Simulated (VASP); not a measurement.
# Li2Ga (Cmcm) in VASP: notebook

The runs below take Li2Ga through single point, with PBEsol.

Everything below comes from runs of VASP 6.6.1. Logs are shortened: lines on timing, memory, paths and dates and some standing lists are left out, and cuts for length are marked.

## (1) The cell of the first run

The structure is orthorhombic, space group Cmcm (No. 63). The conventional cell has a = 4.562 Å, b = 9.542 Å, c = 4.364 Å, α = 90.00°, β = 90.00°, γ = 90.00°. Li (site symmetry m2m) has 7 Li at 2.71 to 3.29 Å and 7 Ga at 2.77 to 3.20 Å within 3.6 Å. Li (site symmetry m2m) has 5 Ga at 2.70 to 3.05 Å and 9 Li at 2.71 to 3.29 Å within 3.6 Å. Within 3.5 Å of Ga (site symmetry m2m) lie 2 Ga at 2.62 Å and 12 Li at 2.70 to 3.20 Å.

## (2) Single point, PBEsol

INCAR

```
SYSTEM = Li2Ga
ALGO = Normal
EDIFF = 1E-7
ENCUT = 520
GGA = PS
ISIF = 2
ISMEAR = 1
LASPH = .TRUE.
LCHARG = .FALSE.
LREAL = .FALSE.
LWAVE = .FALSE.
NBANDS = 28
NELM = 100
PREC = Accurate
SIGMA = 0.05
```

KPOINTS

```
k-points
0
G
  6 6 5
  0 0 0
```

POSCAR

```
Li2Ga
1.0
    2.2810000000     -4.7710000000      0.0000000000
    2.2810000000      4.7710000000      0.0000000000
    0.0000000000      0.0000000000      4.3640000000
Li Ga
4 2
Direct
    0.5880000000      0.4120000000      0.2500000000
    0.4120000000      0.5880000000      0.7500000000
    0.2430000000      0.7570000000      0.2500000000
    0.7570000000      0.2430000000      0.7500000000
    0.9237000000      0.0763000000      0.2500000000
    0.0763000000      0.9237000000      0.7500000000
```

Potentials or basis: VASP PAW PBE potentials, release 64 (Li_sv, Ga_d).

Command:

```
$ cat potpaw_PBE.64/Li_sv/POTCAR potpaw_PBE.64/Ga_d/POTCAR > POTCAR
$ mpirun -np 1 vasp_std > vasp.out
```

OUTCAR:

```text
SYSTEM = Li2Ga
   EDIFF = 1E-7
   ENCUT = 520
   GGA = PS
   ISIF = 2
   ISMEAR = 1
   LASPH = .TRUE.
   LREAL = .FALSE.
   NELM = 100
   PREC = Accurate

 ion  position               nearest neighbor table
   1  0.588  0.412  0.250-
   2  0.412  0.588  0.750-
   3  0.243  0.757  0.250-   6 2.70   6 2.70
   4  0.757  0.243  0.750-   5 2.70   5 2.70
   5  0.924  0.076  0.250-   6 2.62   6 2.62   4 2.70   4 2.70
   6  0.076  0.924  0.750-   5 2.62   5 2.62   3 2.70   3 2.70

  LATTYP: Found a base centered orthorhombic cell.
 ALAT       =     4.5620000000
 B/A-ratio  =     2.0916264796
 C/A-ratio  =     0.9565979833

  Lattice vectors:

 A1 = (   2.2810000000,  -4.7710000000,   0.0000000000)
 A2 = (   2.2810000000,   4.7710000000,   0.0000000000)
 A3 = (   0.0000000000,   0.0000000000,   4.3640000000)

Analysis of symmetry for initial positions (statically):
=====================================================================
 Subroutine PRICEL returns:
 Original cell was already a primitive cell.

 Routine SETGRP: Setting up the symmetry group for a
 base centered orthorhombic supercell.

 Subroutine GETGRP returns: Found  8 space group operations
 (whereof  4 operations were pure point group operations)
 out of a pool of  8 trial point group operations.

The static configuration has the point symmetry C_2h.
 The point group associated with its full space group is D_2h.

Analysis of symmetry for dynamics (positions and initial velocities):
=====================================================================
 Subroutine PRICEL returns:
 Original cell was already a primitive cell.

 Routine SETGRP: Setting up the symmetry group for a
 base centered orthorhombic supercell.

 Subroutine GETGRP returns: Found  8 space group operations
 (whereof  4 operations were pure point group operations)
 out of a pool of  8 trial point group operations.

The dynamic configuration has the point symmetry C_2h.
 The point group associated with its full space group is D_2h.

 Subroutine INISYM returns: Found  8 space group operations
 (whereof  4 operations are pure point group operations),
 and found     1 'primitive' translations

----------------------------------------------------------------------------------------

                                     Primitive cell

  volume of cell :      94.9838

  direct lattice vectors                    reciprocal lattice vectors
     2.281000000 -4.771000000  0.000000000     0.219202104 -0.104799832  0.000000000
     2.281000000  4.771000000  0.000000000     0.219202104  0.104799832  0.000000000
     0.000000000  0.000000000  4.364000000     0.000000000  0.000000000  0.229147571

  length of vectors
     5.288232408  5.288232408  4.364000000     0.242966186  0.242966186  0.229147571

  position of ions in fractional coordinates (direct lattice)
     0.588000000  0.412000000  0.250000000
     0.412000000  0.588000000  0.750000000
     0.243000000  0.757000000  0.250000000
     0.757000000  0.243000000  0.750000000
     0.923700000  0.076300000  0.250000000
     0.076300000  0.923700000  0.750000000

  ion indices of the primitive-cell ions
   primitive index   ion index
                 1           1
                 2           2
                 3           3
                 4           4
                 5           5
                 6           6

----------------------------------------------------------------------------------------

 KPOINTS: k-points

Automatic generation of k-mesh.
 Grid dimensions read from file:
 generate k-points for:    6    6    5

 Generating k-lattice:

  Cartesian coordinates                     Fractional coordinates (reciprocal lattice)
     0.036533684 -0.017466639  0.000000000     0.166666667  0.000000000  0.000000000
     0.036533684  0.017466639  0.000000000     0.000000000  0.166666667  0.000000000
     0.000000000  0.000000000  0.045829514     0.000000000  0.000000000  0.200000000

  Length of vectors
     0.040494364  0.040494364  0.045829514

  Shift w.r.t. Gamma in fractional coordinates (k-lattice)
     0.000000000  0.000000000  0.000000000

 Subroutine IBZKPT returns following result:
 ===========================================

 Found     39 irreducible k-points:

 Following reciprocal coordinates:
            Coordinates               Weight
  0.000000  0.000000  0.000000      1.000000
  0.166667  0.000000  0.000000      4.000000
  0.333333 -0.000000  0.000000      4.000000
  0.500000  0.000000  0.000000      2.000000
  0.166667  0.166667  0.000000      2.000000
  0.333333  0.166667  0.000000      4.000000
[... 16 lines left out ...]
  0.333333  0.333333  0.200000      4.000000
  0.500000  0.333333  0.200000      8.000000
 [... further k-points ...]
   k-points           NKPTS =     39   k-points in BZ     NKDIM =     39   number of bands    NBANDS=     28
   number of dos      NEDOS =    301   number of ions     NIONS =      6
   total plane-waves  NPLWV =  51200
   dimension x,y,z NGX =    40 NGY =   40 NGZ =   32
   dimension x,y,z NGXF=    80 NGYF=   80 NGZF=   64
   ions per type =               4   2
   NGX,Y,Z   is equivalent  to a cutoff of  12.57, 12.57, 12.19 a.u.
   NGXF,Y,Z  is equivalent  to a cutoff of  25.15, 25.15, 24.38 a.u.
 SYSTEM =  Li2Ga
   PREC   = accura    normal or accurate (medium, high low for compatibility)
   ISTART =      0    job   : 0-new  1-cont  2-samecut
   ICHARG =      2    charge: 1-file 2-atom 10-const
   ISPIN  =      1    spin polarized calculation?
   LNONCOLLINEAR =      F non collinear calculations
   LSORBIT =      F    spin-orbit coupling
   LASPH  =      T    aspherical Exc in radial PAW
   ENCUT  =  520.0 eV  38.22 Ry    6.18 a.u.   9.83  9.83  8.11*2*pi/ulx,y,z
   NELM   =    100;   NELMIN=  2; NELMDL= -5     # of ELM steps
   EDIFF  = 0.1E-06   stopping-criterion for ELM
   LREAL  =      F    real-space projection
   EDIFFG = 0.1E-05   stopping-criterion for IOM
   NSW    =      0    number of steps for IOM
   IBRION =     -1    ionic relax: 0-MD 1-quasi-New 2-CG
   NFREE  =      0    steps in history (QN), initial steepest desc. (CG)
   ISIF   =      2    stress and relaxation
   ISYM   =      2    0-nonsym 1-usesym 2-fastsym
   POTIM  = 0.5000    time-step for ionic-motion
   TEBEG  =    0.0;   TEEND  =   0.0 temperature during run
   PSTRESS=    0.0 pullay stress
   NELECT =      38.0000    total number of electrons
   NUPDOWN=      -1.0000    fix difference up-down
   EMIN   =  10.00;   EMAX   =-10.00  energy-range for DOS
   EFERMI =   0.00;   METHOD = LEGACY
   ISMEAR =     1;   SIGMA  =   0.05  broadening in eV -4-tet -1-fermi 0-gaus
   EFERMI_NEDOS =   21; number of points for ismear=-14 and -15
   IALGO  =     38    algorithm
   IMIX   =      4    mixing-type and parameters
     AMIX     =   0.40;   BMIX     =  1.00
     AMIX_MAG =   1.60;   BMIX_MAG =  1.00
  volume/ion in A,a.u.               =      15.83       106.83
  Fermi-wavevector in a.u.,A,eV,Ry     =   1.206293  2.279564 19.798427  1.455143
  Thomas-Fermi vector in A             =   2.341965
   LORBIT       =      0    0 simple, 1 ext, 2 COOP (PROOUT), +10 PAW based schemes
   GGA     = PS    functional components
   LHFCALC =     F    Hartree Fock is set to
   AEXX    =    0.0000 exact exchange contribution
   IVDW    =     0    specifies the selected vdW correction
   LEPSILON=     F    determine dielectric tensor
   LRPA    =     F    only Hartree local field effects (RPA)
 non-spin polarized calculation
 Methfessel and Paxton  Order N= 1 SIGMA  =   0.05
  energy-cutoff  :      520.00
  volume of cell :       94.98
 maximum number of plane-waves:      2574
   NGX = 19   NGY = 19   NGZ = 17

 number of electron      38.0000025 magnetization

 Free energy of the ion-electron system (eV)
  ---------------------------------------------------
  ext. energy  EPLUGINS =         0.00000000
  ---------------------------------------------------
  free energy    TOTEN  =       -16.33985044 eV

  energy without entropy =      -16.33973250  energy(sigma->0) =      -16.33981113

 E-fermi :   2.8741     XC(G=0):  -9.1717

 val. band max:        2.8636597853   @ k =   0.0000   0.0000   0.2000
 cond. band min:       2.8919977601   @ k =  -0.3333   0.3333   0.4000
 fundamental gap:      0.0283379748
 Fermi energy:         2.8741096074

 k-point     1 :       0.0000    0.0000    0.0000
  band No.  band energies     occupation
      1     -42.6683      2.00000
      2     -42.6458      2.00000
      3     -42.4055      2.00000
      4     -42.3981      2.00000
      5     -11.5966      2.00000
      6     -11.5476      2.00000
[... 20 lines left out ...]
     27       9.7514      0.00000
     28      10.2028      0.00000

 k-point     2 :       0.1667    0.0000    0.0000
  band No.  band energies     occupation
      1     -42.6679      2.00000
      2     -42.6460      2.00000
      3     -42.4051      2.00000
      4     -42.3988      2.00000
      5     -11.5961      2.00000
      6     -11.5461      2.00000
[... 20 lines left out ...]
     27       9.2981      0.00000
     28       9.7287      0.00000

 k-point     3 :       0.3333   -0.0000    0.0000
  band No.  band energies     occupation
      1     -42.6671      2.00000
      2     -42.6462      2.00000
      3     -42.4041      2.00000
      4     -42.4004      2.00000
      5     -11.5951      2.00000
      6     -11.5431      2.00000
[... 20 lines left out ...]
     27       9.3073      0.00000
     28      10.1945      0.00000

 k-point     4 :       0.5000    0.0000    0.0000
  band No.  band energies     occupation
      1     -42.6666      2.00000
      2     -42.6463      2.00000
      3     -42.4024      2.00000
      4     -42.4023      2.00000
      5     -11.5946      2.00000
      6     -11.5416      2.00000
[... 578 lines left out ...]
     27       9.7190      0.00000
     28       9.7471      0.00000

 k-point    23 :       0.3333    0.3333    0.2000
  band No.  band energies     occupation
      1     -42.6642      2.00000
      2     -42.6487      2.00000
      3     -42.4040      2.00000
      4     -42.4009      2.00000
      5     -11.6088      2.00000
      6     -11.5487      2.00000
[... 20 lines left out ...]
     27       9.9975      0.00000
     28      10.6521      0.00000

 k-point    24 :       0.5000    0.3333    0.2000
  band No.  band energies     occupation
      1     -42.6642      2.00000
      2     -42.6492      2.00000
      3     -42.4048      2.00000
      4     -42.3996      2.00000
      5     -11.6085      2.00000
      6     -11.5509      2.00000
[... 20 lines left out ...]
     27       9.7793      0.00000
     28      10.5451      0.00000

 [... further k-points ...]

------------------------ aborting loop because EDIFF is reached ----------------------------------------

  FORCE on cell =-STRESS in cart. coord.  units (eV):
  Direction    XX          YY          ZZ          XY          YZ          ZX
  --------------------------------------------------------------------------------------
  -------------------------------------------------------------------------------------
  Total       -1.2996340     -0.8124897     -1.2592778      0.0000000     -0.0000000      0.0000000
  in kB      -21.9221022    -13.7049987    -21.2413779      0.0000000     -0.0000000      0.0000000
  external PRESSURE =     -18.9561596 kB  Pullay stress =       0.0000000 kB

 VOLUME and BASIS-vectors are now :
 -----------------------------------------------------------------------------
  energy-cutoff  :      520.00
  volume of cell :       94.98
      direct lattice vectors                 reciprocal lattice vectors
     2.281000000 -4.771000000  0.000000000     0.219202104 -0.104799832  0.000000000
     2.281000000  4.771000000  0.000000000     0.219202104  0.104799832  0.000000000
     0.000000000  0.000000000  4.364000000     0.000000000  0.000000000  0.229147571

 POSITION                                       TOTAL-FORCE (eV/Angst)
 -----------------------------------------------------------------------------------
      2.28100     -0.83970      1.09100         0.000000      0.036502      0.000000
      2.28100      0.83970      3.27300         0.000000     -0.036502     -0.000000
      2.28100      2.45229      1.09100         0.000000      0.081160     -0.000000
      2.28100     -2.45229      3.27300         0.000000     -0.081160      0.000000
      2.28100     -4.04295      1.09100         0.000000      0.068049      0.000000
      2.28100      4.04295      3.27300         0.000000     -0.068049     -0.000000
 -----------------------------------------------------------------------------------
    total drift:                               -0.000000     -0.000000      0.000000

  FREE ENERGIE OF THE ION-ELECTRON SYSTEM (eV)
  ---------------------------------------------------
  free  energy   TOTEN  =       -16.3398504417 eV

  energy  without entropy=      -16.3397324976  energy(sigma->0) =      -16.33981113
```

Run time: 3 min. Hardware: 1 thread of Intel Xeon 8259CL, shared host; peak memory 0.25 GiB.

What came out:

```yaml
Free_energy: -16.3399 eV
Largest_force: 0.081 eV/Å
Band_gap_on_the_k_mesh: zero (bands 19 and 20 overlap by 2.48 eV)
```

Forces in eV/Å, atoms in the order of the input:
```
Li   0.000  0.037  0.000
Li   0.000 -0.037  0.000
Li   0.000  0.081  0.000
Li   0.000 -0.081  0.000
Ga   0.000  0.068  0.000
Ga   0.000 -0.068  0.000
```

Caveat: the cutoff is under 1.25 times the usual one of these potentials, so pressure, stress and relaxed cells hold a basis-set (Pulay) error; the PAW data sets were made with another functional, which shifts forces and pressure a little.

## (3) Single point, PBEsol

INCAR

```
SYSTEM = Li2Ga
  PREC = Accurate
  ENCUT = 520
  EDIFF = 1E-6
  ISMEAR = 1
  SIGMA = 0.05
  LREAL = .FALSE.
  LASPH = .TRUE.
  NELM = 80
  ALGO = Normal
  ISIF = 2
  LWAVE = .FALSE.
  LCHARG = .TRUE.
  GGA = PS
  LELF = .TRUE.
  LVHAR = .TRUE.
  NBANDS = 28
```

KPOINTS

```
regular mesh
0
G
  7 7 6
  0 0 0
```

POSCAR is that of step 2.

Potentials or basis: VASP PAW PBE potentials, release 64 (Li_sv, Ga_d).

Command:

```
$ cat potpaw_PBE.64/Li_sv/POTCAR potpaw_PBE.64/Ga_d/POTCAR > POTCAR
$ mpirun -np 1 vasp_std > vasp.out
```

Run time: 3.8 min. Hardware: 1 thread of Intel Xeon 8259CL, shared host; peak memory 0.29 GiB.

The run converged. Its results:

- Free energy: -16.3548 eV
- Largest force: 0.075 eV/Å
- Band gap on the k mesh: zero (bands 19 and 20 overlap by 3.06 eV)

Forces on the atoms (eV/Å):
```
Li   0.000  0.075  0.000
Li   0.000 -0.075  0.000
Li   0.000  0.072  0.000
Li   0.000 -0.072  0.000
Ga   0.000 -0.036  0.000
Ga   0.000  0.036  0.000
```

Levels at points of the mesh, in eV from the Fermi level:
```
           k point  band 15  band 16  band 17  band 18  band 19  band 20  band 21  band 22  band 23  band 24
(0.00, 0.00, 0.00)    -8.15    -2.95    -1.26    -0.92    -0.35     0.99     1.76     2.52     3.02     5.38
(0.00, 0.00, 0.50)    -6.39    -6.39    -0.46    -0.46     1.32     1.32     1.52     1.52     3.24     3.24
```

Caveat: the cutoff is under 1.25 times the usual one of these potentials, so pressure, stress and relaxed cells hold a basis-set (Pulay) error; the PAW data sets were made with another functional, which shifts forces and pressure a little.
